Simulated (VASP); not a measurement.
# YRh (Cmmm) in VASP: further runs, part 3 of 3

VASP 6.6.1.

**5. Single point, PBEsol (strain +0.0050 x Voigt [0, 0, 0, 1, 0, 0])**

File INCAR:

```
ALGO = Fast
EDIFF = 1E-6
ENCUT = 520
GGA = PS
ISIF = 2
ISMEAR = 0
LASPH = T
LCHARG = T
LELF = T
LREAL = F
LVHAR = T
LWAVE = F
NBANDS = 20
NELM = 80
PREC = Accurate
SIGMA = 0.15
```

File KPOINTS:

```
k-points
0
Gamma
  14 14 14
```

File POSCAR:

```
YRh
1.0
    3.4070000000      0.0000000000      0.0000000000
    0.0000000000      3.4070000000      0.0085175000
    0.0000000000      0.0085175000      3.4070000000
Y Rh
1 1
Direct
    0.5000000000      0.5000000000      0.5000000000
    0.0000000000      0.0000000000      0.0000000000
```

Potentials or basis: VASP PAW PBE potentials, release 64 (Y_sv, Rh_pv).

Started as:

```bash
> cat potpaw_PBE.64/Y_sv/POTCAR potpaw_PBE.64/Rh_pv/POTCAR > POTCAR
> mpirun -np 1 vasp_std > vasp.out
```

OUTCAR:

```text
EDIFF = 1E-6
   ENCUT = 520
   GGA = PS
   ISIF = 2
   ISMEAR = 0
   LASPH = T
   LREAL = F
   NELM = 80
   PREC = Accurate

 ion  position               nearest neighbor table
   1  0.500  0.500  0.500-   2 2.95   2 2.95   2 2.95   2 2.95   2 2.96   2 2.96   2 2.96   2 2.96

   2  0.000  0.000  0.000-   1 2.95   1 2.95   1 2.95   1 2.95   1 2.96   1 2.96   1 2.96   1 2.96

  LATTYP: Found a base centered orthorhombic cell.
 ALAT       =     4.8061800430
 B/A-ratio  =     1.0050125313
 C/A-ratio  =     0.7088789786

  Lattice vectors:

 A1 = (   0.0000000000,  -0.0085175000,  -3.4070000000)
 A2 = (   0.0000000000,   3.4070000000,   0.0085175000)
 A3 = (   3.4070000000,   0.0000000000,   0.0000000000)

Analysis of symmetry for initial positions (statically):
=====================================================================
 Subroutine PRICEL returns:
 Original cell was already a primitive cell.

 Routine SETGRP: Setting up the symmetry group for a
 base centered orthorhombic supercell.

 Subroutine GETGRP returns: Found  8 space group operations
 (whereof  8 operations were pure point group operations)
 out of a pool of  8 trial point group operations.

The static configuration has the point symmetry D_2h.

Analysis of symmetry for dynamics (positions and initial velocities):
=====================================================================
 Subroutine PRICEL returns:
 Original cell was already a primitive cell.

 Routine SETGRP: Setting up the symmetry group for a
 base centered orthorhombic supercell.

 Subroutine GETGRP returns: Found  8 space group operations
 (whereof  8 operations were pure point group operations)
 out of a pool of  8 trial point group operations.

The dynamic configuration has the point symmetry D_2h.

 Subroutine INISYM returns: Found  8 space group operations
 (whereof  8 operations are pure point group operations),
 and found     1 'primitive' translations

----------------------------------------------------------------------------------------

                                     Primitive cell

  volume of cell :      39.5470

  direct lattice vectors                    reciprocal lattice vectors
     3.407000000  0.000000000  0.000000000     0.293513355  0.000000000  0.000000000
     0.000000000  3.407000000  0.008517500     0.000000000  0.293515189 -0.000733788
     0.000000000  0.008517500  3.407000000     0.000000000 -0.000733788  0.293515189

  length of vectors
     3.407000000  3.407010647  3.407010647     0.293513355  0.293516107  0.293516107

  position of ions in fractional coordinates (direct lattice)
     0.500000000  0.500000000  0.500000000
     0.000000000  0.000000000  0.000000000

  ion indices of the primitive-cell ions
   primitive index   ion index
                 1           1
                 2           2

----------------------------------------------------------------------------------------

 KPOINTS: k-points

Automatic generation of k-mesh.
 Grid dimensions read from file:
 generate k-points for:   14   14   14

 Generating k-lattice:

  Cartesian coordinates                     Fractional coordinates (reciprocal lattice)
     0.020965240  0.000000000  0.000000000     0.071428571  0.000000000  0.000000000
     0.000000000  0.020965371 -0.000052413     0.000000000  0.071428571  0.000000000
     0.000000000 -0.000052413  0.020965371     0.000000000  0.000000000  0.071428571

  Length of vectors
     0.020965240  0.020965436  0.020965436

  Shift w.r.t. Gamma in fractional coordinates (k-lattice)
     0.000000000  0.000000000  0.000000000

 Subroutine IBZKPT returns following result:
 ===========================================

 Found    456 irreducible k-points:

 Following reciprocal coordinates:
            Coordinates               Weight
  0.000000  0.000000  0.000000      1.000000
  0.071429  0.000000  0.000000      2.000000
  0.142857  0.000000  0.000000      2.000000
  0.214286  0.000000  0.000000      2.000000
  0.285714  0.000000  0.000000      2.000000
  0.357143  0.000000  0.000000      2.000000
[... 16 lines left out ...]
  0.428571  0.142857 -0.000000      8.000000
  0.500000  0.142857 -0.000000      4.000000
 [... further k-points ...]
   k-points           NKPTS =    456   k-points in BZ     NKDIM =    456   number of bands    NBANDS=     20
   number of dos      NEDOS =    301   number of ions     NIONS =      2
   total plane-waves  NPLWV =  21952
   dimension x,y,z NGX =    28 NGY =   28 NGZ =   28
   dimension x,y,z NGXF=    56 NGYF=   56 NGZF=   56
   ions per type =               1   1
   NGX,Y,Z   is equivalent  to a cutoff of  13.66, 13.66, 13.66 a.u.
   NGXF,Y,Z  is equivalent  to a cutoff of  27.33, 27.33, 27.33 a.u.
 SYSTEM =  unknown system
   PREC   = accura    normal or accurate (medium, high low for compatibility)
   ISTART =      0    job   : 0-new  1-cont  2-samecut
   ICHARG =      2    charge: 1-file 2-atom 10-const
   ISPIN  =      1    spin polarized calculation?
   LNONCOLLINEAR =      F non collinear calculations
   LSORBIT =      F    spin-orbit coupling
   LASPH  =      T    aspherical Exc in radial PAW
   ENCUT  =  520.0 eV  38.22 Ry    6.18 a.u.   6.33  6.33  6.33*2*pi/ulx,y,z
   NELM   =     80;   NELMIN=  2; NELMDL= -5     # of ELM steps
   EDIFF  = 0.1E-05   stopping-criterion for ELM
   LREAL  =      F    real-space projection
   EDIFFG = 0.1E-04   stopping-criterion for IOM
   NSW    =      0    number of steps for IOM
   IBRION =     -1    ionic relax: 0-MD 1-quasi-New 2-CG
   NFREE  =      0    steps in history (QN), initial steepest desc. (CG)
   ISIF   =      2    stress and relaxation
   ISYM   =      2    0-nonsym 1-usesym 2-fastsym
   POTIM  = 0.5000    time-step for ionic-motion
   TEBEG  =    0.0;   TEEND  =   0.0 temperature during run
   PSTRESS=    0.0 pullay stress
   NELECT =      26.0000    total number of electrons
   NUPDOWN=      -1.0000    fix difference up-down
   EMIN   =  10.00;   EMAX   =-10.00  energy-range for DOS
   EFERMI =   0.00;   METHOD = LEGACY
   ISMEAR =     0;   SIGMA  =   0.15  broadening in eV -4-tet -1-fermi 0-gaus
   EFERMI_NEDOS =   21; number of points for ismear=-14 and -15
   IALGO  =     68    algorithm
   IMIX   =      4    mixing-type and parameters
     AMIX     =   0.40;   BMIX     =  1.00
     AMIX_MAG =   1.60;   BMIX_MAG =  1.00
  volume/ion in A,a.u.               =      19.77       133.44
  Fermi-wavevector in a.u.,A,eV,Ry     =   1.423513  2.690049 27.570693  2.026389
  Thomas-Fermi vector in A             =   2.544102
   LORBIT       =      0    0 simple, 1 ext, 2 COOP (PROOUT), +10 PAW based schemes
   GGA     = PS    functional components
   LHFCALC =     F    Hartree Fock is set to
   AEXX    =    0.0000 exact exchange contribution
   IVDW    =     0    specifies the selected vdW correction
   LEPSILON=     F    determine dielectric tensor
   LRPA    =     F    only Hartree local field effects (RPA)
 non-spin polarized calculation
 RMM-DIIS sequential band-by-band and
 Gauss-broadening in eV      SIGMA  =   0.15
  energy-cutoff  :      520.00
  volume of cell :       39.55
 maximum number of plane-waves:      1082
 NGX is ok and might be reduce to    28
   NGX = 13   NGY = 13   NGZ = 13

 number of electron      26.0000003 magnetization

 Free energy of the ion-electron system (eV)
  ---------------------------------------------------
  ext. energy  EPLUGINS =         0.00000000
  ---------------------------------------------------
  free energy    TOTEN  =       -16.56894948 eV

  energy without entropy =      -16.55442104  energy(sigma->0) =      -16.56168526

 E-fermi :   6.5610     XC(G=0): -11.8427

 val. band max:        6.5398621696   @ k =   0.5000   0.3571   0.2143
 cond. band min:       6.5704172033   @ k =   0.5000  -0.2857   0.2143
 fundamental gap:      0.0305550337
 Fermi energy:         6.5609953346

 k-point     1 :       0.0000    0.0000    0.0000
  band No.  band energies     occupation
      1     -39.3080      2.00000
      2     -39.3057      2.00000
      3     -39.3035      2.00000
      4     -35.4614      2.00000
      5     -15.2896      2.00000
      6     -15.2882      2.00000
[... 12 lines left out ...]
     19      14.4959      0.00000
     20      14.5156      0.00000

 k-point     2 :       0.0714    0.0000    0.0000
  band No.  band energies     occupation
      1     -39.3078      2.00000
      2     -39.3076      2.00000
      3     -39.3033      2.00000
      4     -35.4586      2.00000
      5     -15.3177      2.00000
      6     -15.2881      2.00000
[... 498 lines left out ...]
 k-point    24 :       0.5000    0.1429   -0.0000
  band No.  band energies     occupation
      1     -39.3417      2.00000
      2     -39.3093      2.00000
      3     -39.3016      2.00000
      4     -35.3993      2.00000
      5     -15.8307      2.00000
      6     -15.3517      2.00000
[... 12 lines left out ...]
     19      13.6005      0.00000
     20      19.0126      0.00000

 [... further k-points ...]
[... 5 lines left out ...]
  --------------------------------------------------------------------------------------
  -------------------------------------------------------------------------------------
  Total       -0.6369616     -0.6374514     -0.6374514      0.0000000     -0.0453634      0.0000000
  in kB      -25.8053728    -25.8252165    -25.8252165      0.0000000     -1.8378167      0.0000000
  external PRESSURE =     -25.8186020 kB  Pullay stress =       0.0000000 kB

 VOLUME and BASIS-vectors are now :
 -----------------------------------------------------------------------------
  energy-cutoff  :      520.00
  volume of cell :       39.55
      direct lattice vectors                 reciprocal lattice vectors
     3.407000000  0.000000000  0.000000000     0.293513355  0.000000000  0.000000000
     0.000000000  3.407000000  0.008517500     0.000000000  0.293515189 -0.000733788
     0.000000000  0.008517500  3.407000000     0.000000000 -0.000733788  0.293515189

 POSITION                                       TOTAL-FORCE (eV/Angst)
 -----------------------------------------------------------------------------------
      1.70350      1.70776      1.70776         0.000000      0.000000      0.000000
      0.00000      0.00000      0.00000         0.000000     -0.000000      0.000000
 -----------------------------------------------------------------------------------
    total drift:                               -0.000000      0.000000      0.000000

  FREE ENERGIE OF THE ION-ELECTRON SYSTEM (eV)
  ---------------------------------------------------
  free  energy   TOTEN  =       -16.5689494790 eV

  energy  without entropy=      -16.5544210398  energy(sigma->0) =      -16.56168526
```

OSZICAR:

```text
N       E                     dE             d eps       ncg     rms          rms(c)
DAV:   1     0.200437905877E+03    0.20044E+03   -0.14873E+04 18320   0.134E+03
DAV:   2    -0.901195877254E+01   -0.20945E+03   -0.20437E+03 20044   0.374E+02
DAV:   3    -0.169894434875E+02   -0.79775E+01   -0.78894E+01 29472   0.627E+01
DAV:   4    -0.171636544403E+02   -0.17421E+00   -0.17390E+00 21792   0.669E+00
DAV:   5    -0.171671058115E+02   -0.34514E-02   -0.34508E-02 23488   0.745E-01    0.366E+01
RMM:   6    -0.166795003834E+02    0.48761E+00   -0.62791E-01 19511   0.596E+00    0.213E+01
RMM:   7    -0.167306168058E+02   -0.51116E-01   -0.82472E-01 24988   0.444E+00    0.104E+01
RMM:   8    -0.165858430587E+02    0.14477E+00   -0.29991E-01 22126   0.397E+00    0.316E+00
RMM:   9    -0.165686680761E+02    0.17175E-01   -0.87078E-02 21131   0.203E+00    0.190E+00
RMM:  10    -0.165687304288E+02   -0.62353E-04   -0.17585E-02 23449   0.689E-01    0.252E-01
RMM:  11    -0.165698895648E+02   -0.11591E-02   -0.47752E-03 25999   0.280E-01    0.925E-01
RMM:  12    -0.165689735756E+02    0.91599E-03   -0.17087E-03 22535   0.320E-01    0.305E-01
RMM:  13    -0.165689567171E+02    0.16859E-04   -0.38291E-04 25130   0.120E-01    0.274E-01
RMM:  14    -0.165689603794E+02   -0.36624E-05   -0.12590E-04 26462   0.469E-02    0.190E-01
RMM:  15    -0.165689446358E+02    0.15744E-04   -0.10381E-04 23208   0.650E-02    0.437E-02
RMM:  16    -0.165689476032E+02   -0.29674E-05   -0.25019E-05 21127   0.173E-02    0.183E-02
RMM:  17    -0.165689488694E+02   -0.12661E-05   -0.11099E-05 17853   0.887E-03    0.219E-03
RMM:  18    -0.165689494790E+02   -0.60967E-06   -0.59557E-06 13245   0.481E-03
   1 F= -.16568949E+02 E0= -.16561685E+02  d E =-.145284E-01
```

Run time: 4.7 min. Hardware: 1 thread of Intel Xeon Platinum 8488C (Sapphire Rapids), shared host; peak memory 0.49 GiB.

Results:

```yaml
Free_energy: -16.5689 eV
Pressure: -2.6 GPa
Band_gap_on_the_k_mesh: zero (bands 13 and 14 overlap by 0.87 eV)
```

Caveat: the cell differs from its parent crystal (strain +0.0050 x Voigt [0, 0, 0, 1, 0, 0]); the PAW data sets were made with another functional, which shifts forces and pressure a little.

**6. Single point, PBEsol (strain +0.0175 x Voigt [0, 0, 0, 1, 0, 0])**

File INCAR:

```
  PREC = Accurate
  ENCUT = 520
  EDIFF = 1E-6
  ISMEAR = 0
  SIGMA = 0.15
  LREAL = F
  LASPH = T
  NELM = 100
  ALGO = Fast
  ISIF = 2
  LWAVE = F
  LCHARG = T
  GGA = PS
  LELF = T
  LVHAR = T
  NBANDS = 20
```

File KPOINTS:

```
regular mesh
0
Gamma
  14 14 14
```

File POSCAR:

```
YRh
1.0
    3.4070000000      0.0000000000      0.0000000000
    0.0000000000      3.4070000000      0.0298112500
    0.0000000000      0.0298112500      3.4070000000
Y Rh
1 1
Direct
    0.5000000000      0.5000000000      0.5000000000
    0.0000000000      0.0000000000      0.0000000000
```

Potentials or basis: VASP PAW PBE potentials, release 64 (Y_sv, Rh_pv).

Started as:

```bash
> cat potpaw_PBE.64/Y_sv/POTCAR potpaw_PBE.64/Rh_pv/POTCAR > POTCAR
> mpirun -np 1 vasp_std > vasp.out
```

Run time: 4.5 min. Hardware: 1 thread of Intel Xeon Platinum 8488C (Sapphire Rapids), shared host; peak memory 0.49 GiB.

It converged, with:

* Free energy: -16.5677 eV
* Pressure: -2.6 GPa
* Band gap on the k mesh: zero (bands 13 and 14 overlap by 0.87 eV)

Stress tensor (GPa, compression positive):
```
-2.54  0.00  0.00
 0.00 -2.57 -0.64
 0.00 -0.64 -2.57
```

Levels at points of the mesh, in eV from the Fermi level:
```
           k point  band 9  band 10  band 11  band 12  band 13  band 14  band 15  band 16  band 17  band 18
(0.00, 0.00, 0.00)   -3.88    -3.88    -1.69    -1.64    -1.58     2.25     2.25     5.91     5.97     6.03
(0.50, 0.00, 0.00)   -2.87    -2.48    -1.78    -1.77    -1.30     0.41     0.44     2.34     2.40     5.10
(0.00, 0.50, 0.00)   -2.87    -2.48    -1.78    -1.78    -1.30     0.41     0.44     2.37     2.37     5.11
(0.50, 0.50, 0.00)   -3.76    -2.60    -2.60    -0.66     0.26     1.82     1.82     2.93     5.43     5.43
(0.00, 0.50, 0.50)   -3.76    -2.63    -2.57    -0.66     0.26     1.71     1.94     2.93     5.36     5.50
(0.50, 0.50, 0.50)   -2.39    -2.37    -1.05    -0.99    -0.94    -0.61    -0.61     4.96     6.91     6.91
```

Caveat: the cell differs from its parent crystal (strain +0.0175 x Voigt [0, 0, 0, 1, 0, 0]); the PAW data sets were made with another functional, which shifts forces and pressure a little.

**7. The runs side by side**

| cell | further INCAR settings | gap on the mesh (eV) | pressure (GPa) |
| --- | --- | --- | --- |
| a = 3.407 Å, angles 91.1, 90.0, 90.0°, 2 atoms | ALGO = Fast; EDIFF = 1e-07; NBANDS = 20 | none | -2.5 |
| a = 3.407 Å, angles 89.1, 90.0, 90.0°, 2 atoms | ALGO = Fast; EDIFF = 1e-06; NBANDS = 20 | none | -2.6 |
| a = 3.407 Å, angles 90.6, 90.0, 90.0°, 2 atoms | ALGO = Fast; EDIFF = 1e-07; NBANDS = 20 | none | -2.6 |
| a = 3.407 Å, angles 89.7, 90.0, 90.0°, 2 atoms | ALGO = Fast; EDIFF = 1e-06; NBANDS = 20 | none | -2.6 |
| a = 3.407 Å, angles 89.0, 90.0, 90.0°, 2 atoms | ALGO = Fast; EDIFF = 1e-06; NBANDS = 20 | none | -2.6 |

Alike in all rows: task single point; level PBEsol; potentials or basis VASP PAW PBE potentials, release 64 (Y_sv, Rh_pv); no spin polarisation; k mesh 14 × 14 × 14; cutoff (eV) 520; smearing gaussian 0.15 eV.

Caveats: the PAW data sets were made with another functional, which shifts forces and pressure a little.

Absolute energies hang on the potentials; compare differences alone.

The gap in the log of VASP goes by the Fermi energy; the results here count the filled bands.